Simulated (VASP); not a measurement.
Shape and ions are relaxed at each volume.

Energy against volume of SiO₂ (rutile). These are PW91 GGA, VASP's PBE PAW potentials (set 64) (plane waves; VASP 6.6.1) values and carry that method's errors.

```csv
V (Å³/atom),E (eV/atom)
7.552,-7.73961
7.793,-7.76110
8.034,-7.76803
8.275,-7.76299
8.516,-7.74829
```

**Question.** Fit a third-order Birch-Murnaghan equation of state.

**Answer.** 
```yaml
volume_per_atom: 8.05 Å³/atom
bulk_modulus: 2610 kbar
pressure_derivative_of_the_bulk_modulus: 5.81
```

Measured: bulk modulus 310 GPa at 300 K (computed value off by -15.8 %), as given by arXiv:1001.2066. The calculation is for a static lattice, while the measured bulk modulus holds thermal and zero-point effects, which are part of the difference.

The compound is SiO2 in the rutile structure, stishovite, a high-pressure form. It was relaxed first.
